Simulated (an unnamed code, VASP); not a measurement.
# NiTe (Imgreite): VASP beside the unnamed code

One calculation is typed for both programs; each brings its own data sets and cutoff. How far apart do they land?

Main program and level: unnamed code; plane waves, with VASP 6.6.1 beside it; single point at PBEsol.

The database entry behind the starting cell differs from later determinations by our own check (cell of a Ni-poor phase), so it need not match the best structure at ambient conditions.

## 1. Set-up

The structure is hexagonal, space group P6_3/mmc (No. 194). Conventional cell: a = 3.957 Å, b = 3.957 Å, c = 5.354 Å, α = 90.00°, β = 90.00°, γ = 120.00°. Nearest to Te lie 6 Ni at 2.65 Å. Ni has 6 Te at 2.65 Å and 2 Ni at 2.68 Å nearest. Farther neighbours and most contacts between anions are not listed.

Structure file:

```xyz
4
Lattice="3.9570 0.0000 0.0000 -1.9785 3.4269 0.0000 0.0000 0.0000 5.3540" Properties=species:S:1:pos:R:3 pbc="T T T"
Te    1.9785    1.1423    4.0155
Te    0.0000    2.2846    1.3385
Ni    0.0000    0.0000    2.6770
Ni    0.0000    0.0000    0.0000
```

## 2. VASP: single point, PBEsol

With cell and atoms fixed, the geometry can't cause a difference; cores, projectors, grids and the points listed under the comparison can.

Lines of VASP's logs that name or quote its potential files are left out.

File INCAR:

```
SYSTEM = NiTe
PREC = Accurate
ENCUT = 400
EDIFF = 1E-05
NELM = 100
ISMEAR = 0
SIGMA = 0.05
LREAL = .FALSE.
ALGO = Normal
GGA = PS
NBANDS = 24
ISPIN = 2
MAGMOM = 0 0 0 0
LASPH = .TRUE.
LMAXMIX = 4
LORBIT = 11
LWAVE = .FALSE.
LCHARG = .FALSE.
KPAR = 8
```

File POSCAR:

```
NiTe
1.0
    3.9570000000      0.0000000000      0.0000000000
   -1.9785000000      3.4268625228      0.0000000000
    0.0000000000      0.0000000000      5.3540000000
Te Ni
2 2
Direct
    0.6666666667      0.3333333333      0.7500000000
    0.3333333333      0.6666666667      0.2500000000
    0.0000000000      0.0000000000      0.5000000000
    0.0000000000      0.0000000000      0.0000000000
```

File KPOINTS:

```
Automatic mesh
0
Gamma
6 6 4
0 0 0
```

The projector-augmented-wave data sets are Te and Ni (PBE family, release 64).

Run with:

```console
mpirun -np 8 vasp_std
```

Numbers of over 12 decimals in the logs are rounded to 6 here.

Log:

```text
[banner, memory and clock lines left out]
running    8 mpi-ranks, on    1 nodes
 distrk:  each k-point on    1 cores,    8 groups
 distr:  one band on    1 cores,    1 groups

 POSCAR found type information on POSCAR TeNi
 POSCAR found :  2 types and       4 ions
|                                                                             |
|           W    W    AA    RRRRR   N    N  II  N    N   GGGG   !!!           |
|           W    W   A  A   R    R  NN   N  II  NN   N  G    G  !!!           |
|           W    W  A    A  R    R  N N  N  II  N N  N  G       !!!           |
|           W WW W  AAAAAA  RRRRR   N  N N  II  N  N N  G  GGG   !            |
|           WW  WW  A    A  R   R   N   NN  II  N   NN  G    G                |
|           W    W  A    A  R    R  N    N  II  N    N   GGGG   !!!           |
|                                                                             |
|     For optimal performance we recommend to set                             |
|       NCORE = 2 up to number-of-cores-per-socket                            |
|     NCORE specifies how many cores store one orbital (NPAR=cpu/NCORE).      |
|     This setting can greatly improve the performance of VASP for DFT.       |
|     The default, NCORE=1 might be grossly inefficient on modern             |
|     multi-core architectures or massively parallel machines. Do your        |
|     Unfortunately you need to use the default for GW and RPA                |
|     calculations (for HF NCORE is supported but not extensively tested      |
|     yet).                                                                   |
|                                                                             |

|                                                                             |
|               ----> ADVICE to this user running VASP <----                  |
|                                                                             |
|     You enforced a specific xc type in the INCAR file but a different       |
|     [... a line on the potential file left out ...]
|     I HOPE YOU KNOW WHAT YOU ARE DOING!                                     |
|                                                                             |

 LDA part: xc-table for (Slater+PW92), standard interpolation
 POSCAR, INCAR and KPOINTS ok, starting setup
 FFT: planning ... GRIDC
 FFT: planning ... GRID_SOFT
 FFT: planning ... GRID
 WAVECAR not read
 entering main loop
       N       E                     dE             d eps       ncg     rms          rms(c)
DAV:   1     0.169605020612E+03    0.16961E+03   -0.11376E+04  2016   0.114E+03
DAV:   2    -0.108476874373E+02   -0.18045E+03   -0.16876E+03  2056   0.262E+02
DAV:   3    -0.211890180870E+02   -0.10341E+02   -0.99383E+01  2680   0.748E+01
DAV:   4    -0.214597793459E+02   -0.27076E+00   -0.27058E+00  2400   0.116E+01
DAV:   5    -0.214675984879E+02   -0.78191E-02   -0.78189E-02  2728   0.202E+00    0.172E+01
DAV:   6    -0.234847535293E+02   -0.20172E+01   -0.19777E+01  2168   0.780E+01    0.179E+01
DAV:   7    -0.202339402477E+02    0.32508E+01   -0.84460E+00  2392   0.612E+01    0.530E+00
DAV:   8    -0.202499965287E+02   -0.16056E-01   -0.70700E-01  2160   0.455E+00    0.254E+00
DAV:   9    -0.202216776989E+02    0.28319E-01   -0.69895E-02  2432   0.445E+00    0.129E+00
DAV:  10    -0.202219522320E+02   -0.27453E-03   -0.30899E-03  2320   0.383E-01    0.127E+00
DAV:  11    -0.202229538348E+02   -0.10016E-02   -0.98262E-04  2536   0.469E-01    0.908E-01
DAV:  12    -0.202206392678E+02    0.23146E-02   -0.14196E-03  2856   0.614E-01    0.361E-01
DAV:  13    -0.202203574097E+02    0.28186E-03   -0.54248E-04  2608   0.154E-01    0.357E-01
DAV:  14    -0.202202055105E+02    0.15190E-03   -0.41360E-05  2232   0.834E-02    0.287E-01
DAV:  15    -0.202200076223E+02    0.19789E-03   -0.14575E-04  2904   0.164E-01    0.149E-01
DAV:  16    -0.202199615431E+02    0.46079E-04   -0.73864E-05  2904   0.920E-02    0.719E-02
DAV:  17    -0.202199552592E+02    0.62840E-05   -0.94855E-06  1136   0.402E-02
   1 F= -.20219955E+02 E0= -.20216825E+02  d E =-.626147E-02  mag=    -0.0000
```

OUTCAR, selected parts (step 2):

```text
ion  position               nearest neighbor table
   1  0.667  0.333  0.750-   3 2.65   4 2.65   3 2.65   4 2.65   3 2.65   4 2.65   2 3.52   2 3.52
                             2 3.52   2 3.52   2 3.52   2 3.52
   2  0.333  0.667  0.250-   3 2.65   4 2.65   3 2.65   4 2.65   3 2.65   4 2.65   1 3.52   1 3.52
                             1 3.52   1 3.52   1 3.52   1 3.52
   3  0.000  0.000  0.500-   1 2.65   2 2.65   1 2.65   2 2.65   1 2.65   2 2.65   4 2.68   4 2.68

  LATTYP: Found a hexagonal cell.
 ALAT       =     3.9570000000
 C/A-ratio  =     1.3530452363

 Subroutine GETGRP returns: Found 24 space group operations
 (whereof 12 operations were pure point group operations)

The static configuration has the point symmetry D_3d.
 The point group associated with its full space group is D_6h.

 Found     21 irreducible k-points:

   k-points           NKPTS =     21   k-points in BZ     NKDIM =     21   number of bands    NBANDS=     24

   dimension x,y,z NGX =    28 NGY =   28 NGZ =   36
   dimension x,y,z NGXF=    56 NGYF=   56 NGZF=   72

   ENCUT  =  400.0 eV  29.40 Ry    5.42 a.u.   6.45  6.45  8.73*2*pi/ulx,y,z

   NELECT =      32.0000    total number of electrons

 k-points in reciprocal lattice and weights: Automatic mesh
   0.00000000  0.00000000  0.00000000       0.007
   0.16666667  0.00000000  0.00000000       0.042
   0.33333333 -0.00000000  0.00000000       0.042
   0.50000000  0.00000000  0.00000000       0.021
   0.16666667  0.16666667  0.00000000       0.042
   0.33333333  0.16666667  0.00000000       0.083
   0.33333333  0.33333333  0.00000000       0.014
   0.00000000  0.00000000  0.25000000       0.014
   0.16666667  0.00000000  0.25000000       0.083
[...]
0.33333333  0.16666667  0.50000000       0.083
   0.33333333  0.33333333  0.50000000       0.014

 average (electrostatic) potential at core
       1 -85.4357       2 -85.4357       3 -81.5362       4 -81.5362

 E-fermi :   9.5400

 spin component 1
 k-point     1 :       0.0000    0.0000    0.0000
  band No.  band energies     occupation
    ...
     11       8.2438      1.00000
     12       8.2438      1.00000
     13       8.6311      1.00000
     14       8.6311      1.00000
     15       9.2924      1.00000
     16      10.9074      0.00000
     17      10.9636      0.00000
     18      10.9636      0.00000
     19      11.7696      0.00000
     20      13.2110      0.00000
    ...

 k-point     2 :       0.1667    0.0000    0.0000
  band No.  band energies     occupation
    ...
     11       7.8799      1.00000
     12       8.2176      1.00000
     13       8.2458      1.00000
     14       8.3471      1.00000
     15       9.1877      1.00000
     16       9.9265      0.00000
     17      10.8758      0.00000
     18      11.2044      0.00000
     19      13.0911      0.00000
     20      14.1526      0.00000
    ...

 k-point     3 :       0.3333   -0.0000    0.0000
  band No.  band energies     occupation
    ...
     12       7.8660      1.00000
     13       8.1758      1.00000
     14       8.2538      1.00000
     15       8.6400      1.00000
     16       8.9630      1.00000
     17      10.2771      0.00000
     18      11.5666      0.00000
     19      12.6669      0.00000
     20      14.0622      0.00000
     21      14.0870      0.00000
    ...

 k-point     4 :       0.5000    0.0000    0.0000
  band No.  band energies     occupation
    ...
     12       7.7951      1.00000
     13       7.9957      1.00000
     14       8.1757      1.00000
     15       8.2615      1.00000
     16       8.6404      1.00000
     17      10.0155      0.00000
     18      11.7058      0.00000
     19      12.5222      0.00000
     20      13.5875      0.00000
     21      14.0147      0.00000
    ...

 k-point     5 :       0.1667    0.1667    0.0000
  band No.  band energies     occupation
    ...
     11       7.6955      1.00000
     12       8.0844      1.00000
     13       8.1935      1.00000
     14       8.2439      1.00000
     15       8.9477      1.00000
     16      10.0129      0.00000
     17      10.1317      0.00000
     18      10.4132      0.00000
     19      13.1172      0.00000
     20      13.9789      0.00000
    ...

 k-point     6 :       0.3333    0.1667    0.0000
  band No.  band energies     occupation
    ...
     12       7.8678      1.00000
     13       8.1687      1.00000
     14       8.2433      1.00000
     15       8.2844      1.00000
     16       9.0479      1.00000
     17       9.6698      0.00012
     18      10.2324      0.00000
     19      12.1853      0.00000
     20      13.6039      0.00000
     21      15.6700      0.00000
    ...

  Total       -0.7796576     -0.7796576     -2.3718211      0.0000000      0.0000000      0.0000000
  in kB      -17.2057412    -17.2057412    -52.3421331      0.0000000      0.0000000      0.0000000
  external PRESSURE =     -28.9178719 kB  Pullay stress =       0.0000000 kB

  energy-cutoff  :      400.00
  volume of cell :       72.60
      direct lattice vectors                 reciprocal lattice vectors
     3.957000000  0.000000000  0.000000000     0.252716705  0.145906057  0.000000000
    -1.978500000  3.426862523  0.000000000     0.000000000  0.291812115  0.000000000
     0.000000000  0.000000000  5.354000000     0.000000000  0.000000000  0.186776242

 POSITION                                       TOTAL-FORCE (eV/Angst)
 -----------------------------------------------------------------------------------
      1.97850      1.14229      4.01550         0.000000     -0.000000      0.000000
     -0.00000      2.28458      1.33850        -0.000000      0.000000      0.000000
      0.00000      0.00000      2.67700        -0.000000      0.000000      0.000000
      0.00000      0.00000      0.00000         0.000000      0.000000      0.000000
 -----------------------------------------------------------------------------------
    total drift:                               -0.000000      0.000000      0.000000

  FREE ENERGIE OF THE ION-ELECTRON SYSTEM (eV)
  ---------------------------------------------------
  free  energy   TOTEN  =       -20.2199552592 eV

  energy  without entropy=      -20.2136937903  energy(sigma->0) =      -20.21682452

 total charge
# of ion       s       p       d       tot
------------------------------------------
    1        1.383   1.878   0.093   3.354
    2        1.383   1.878   0.093   3.354
    3        0.403   0.426   8.463   9.292
    4        0.403   0.426   8.463   9.292
--------------------------------------------------
tot          3.573   4.608  17.112  25.293

 magnetization (x)
# of ion       s       p       d       tot
------------------------------------------
    1       -0.000  -0.000   0.000  -0.000
    2       -0.000  -0.000   0.000  -0.000
    3       -0.000  -0.000  -0.000  -0.000
    4       -0.000  -0.000  -0.000  -0.000
--------------------------------------------------
tot         -0.000  -0.000  -0.000  -0.000

[... 2 further parts left out ...]
```

This run allows spin, but its moments start at zero, where symmetry between the spins tends to hold them, although Ni can carry a moment. The k-mesh is coarse for a metal.

(Continued in part 2 of 2.)

[Lines on the potential files, build, host, timing and source positions are cut from VASP's logs without a mark.]

[Logs are printed without paths, hosts, clocks, repeated set-up lines and the standing remarks that a program may print on its own settings, such as how far it seeks lower states.]

[Hosts, paths, dates, database ids (printed as entryN), source tags and the programs' standing remarks are cut or masked in the printed files.]
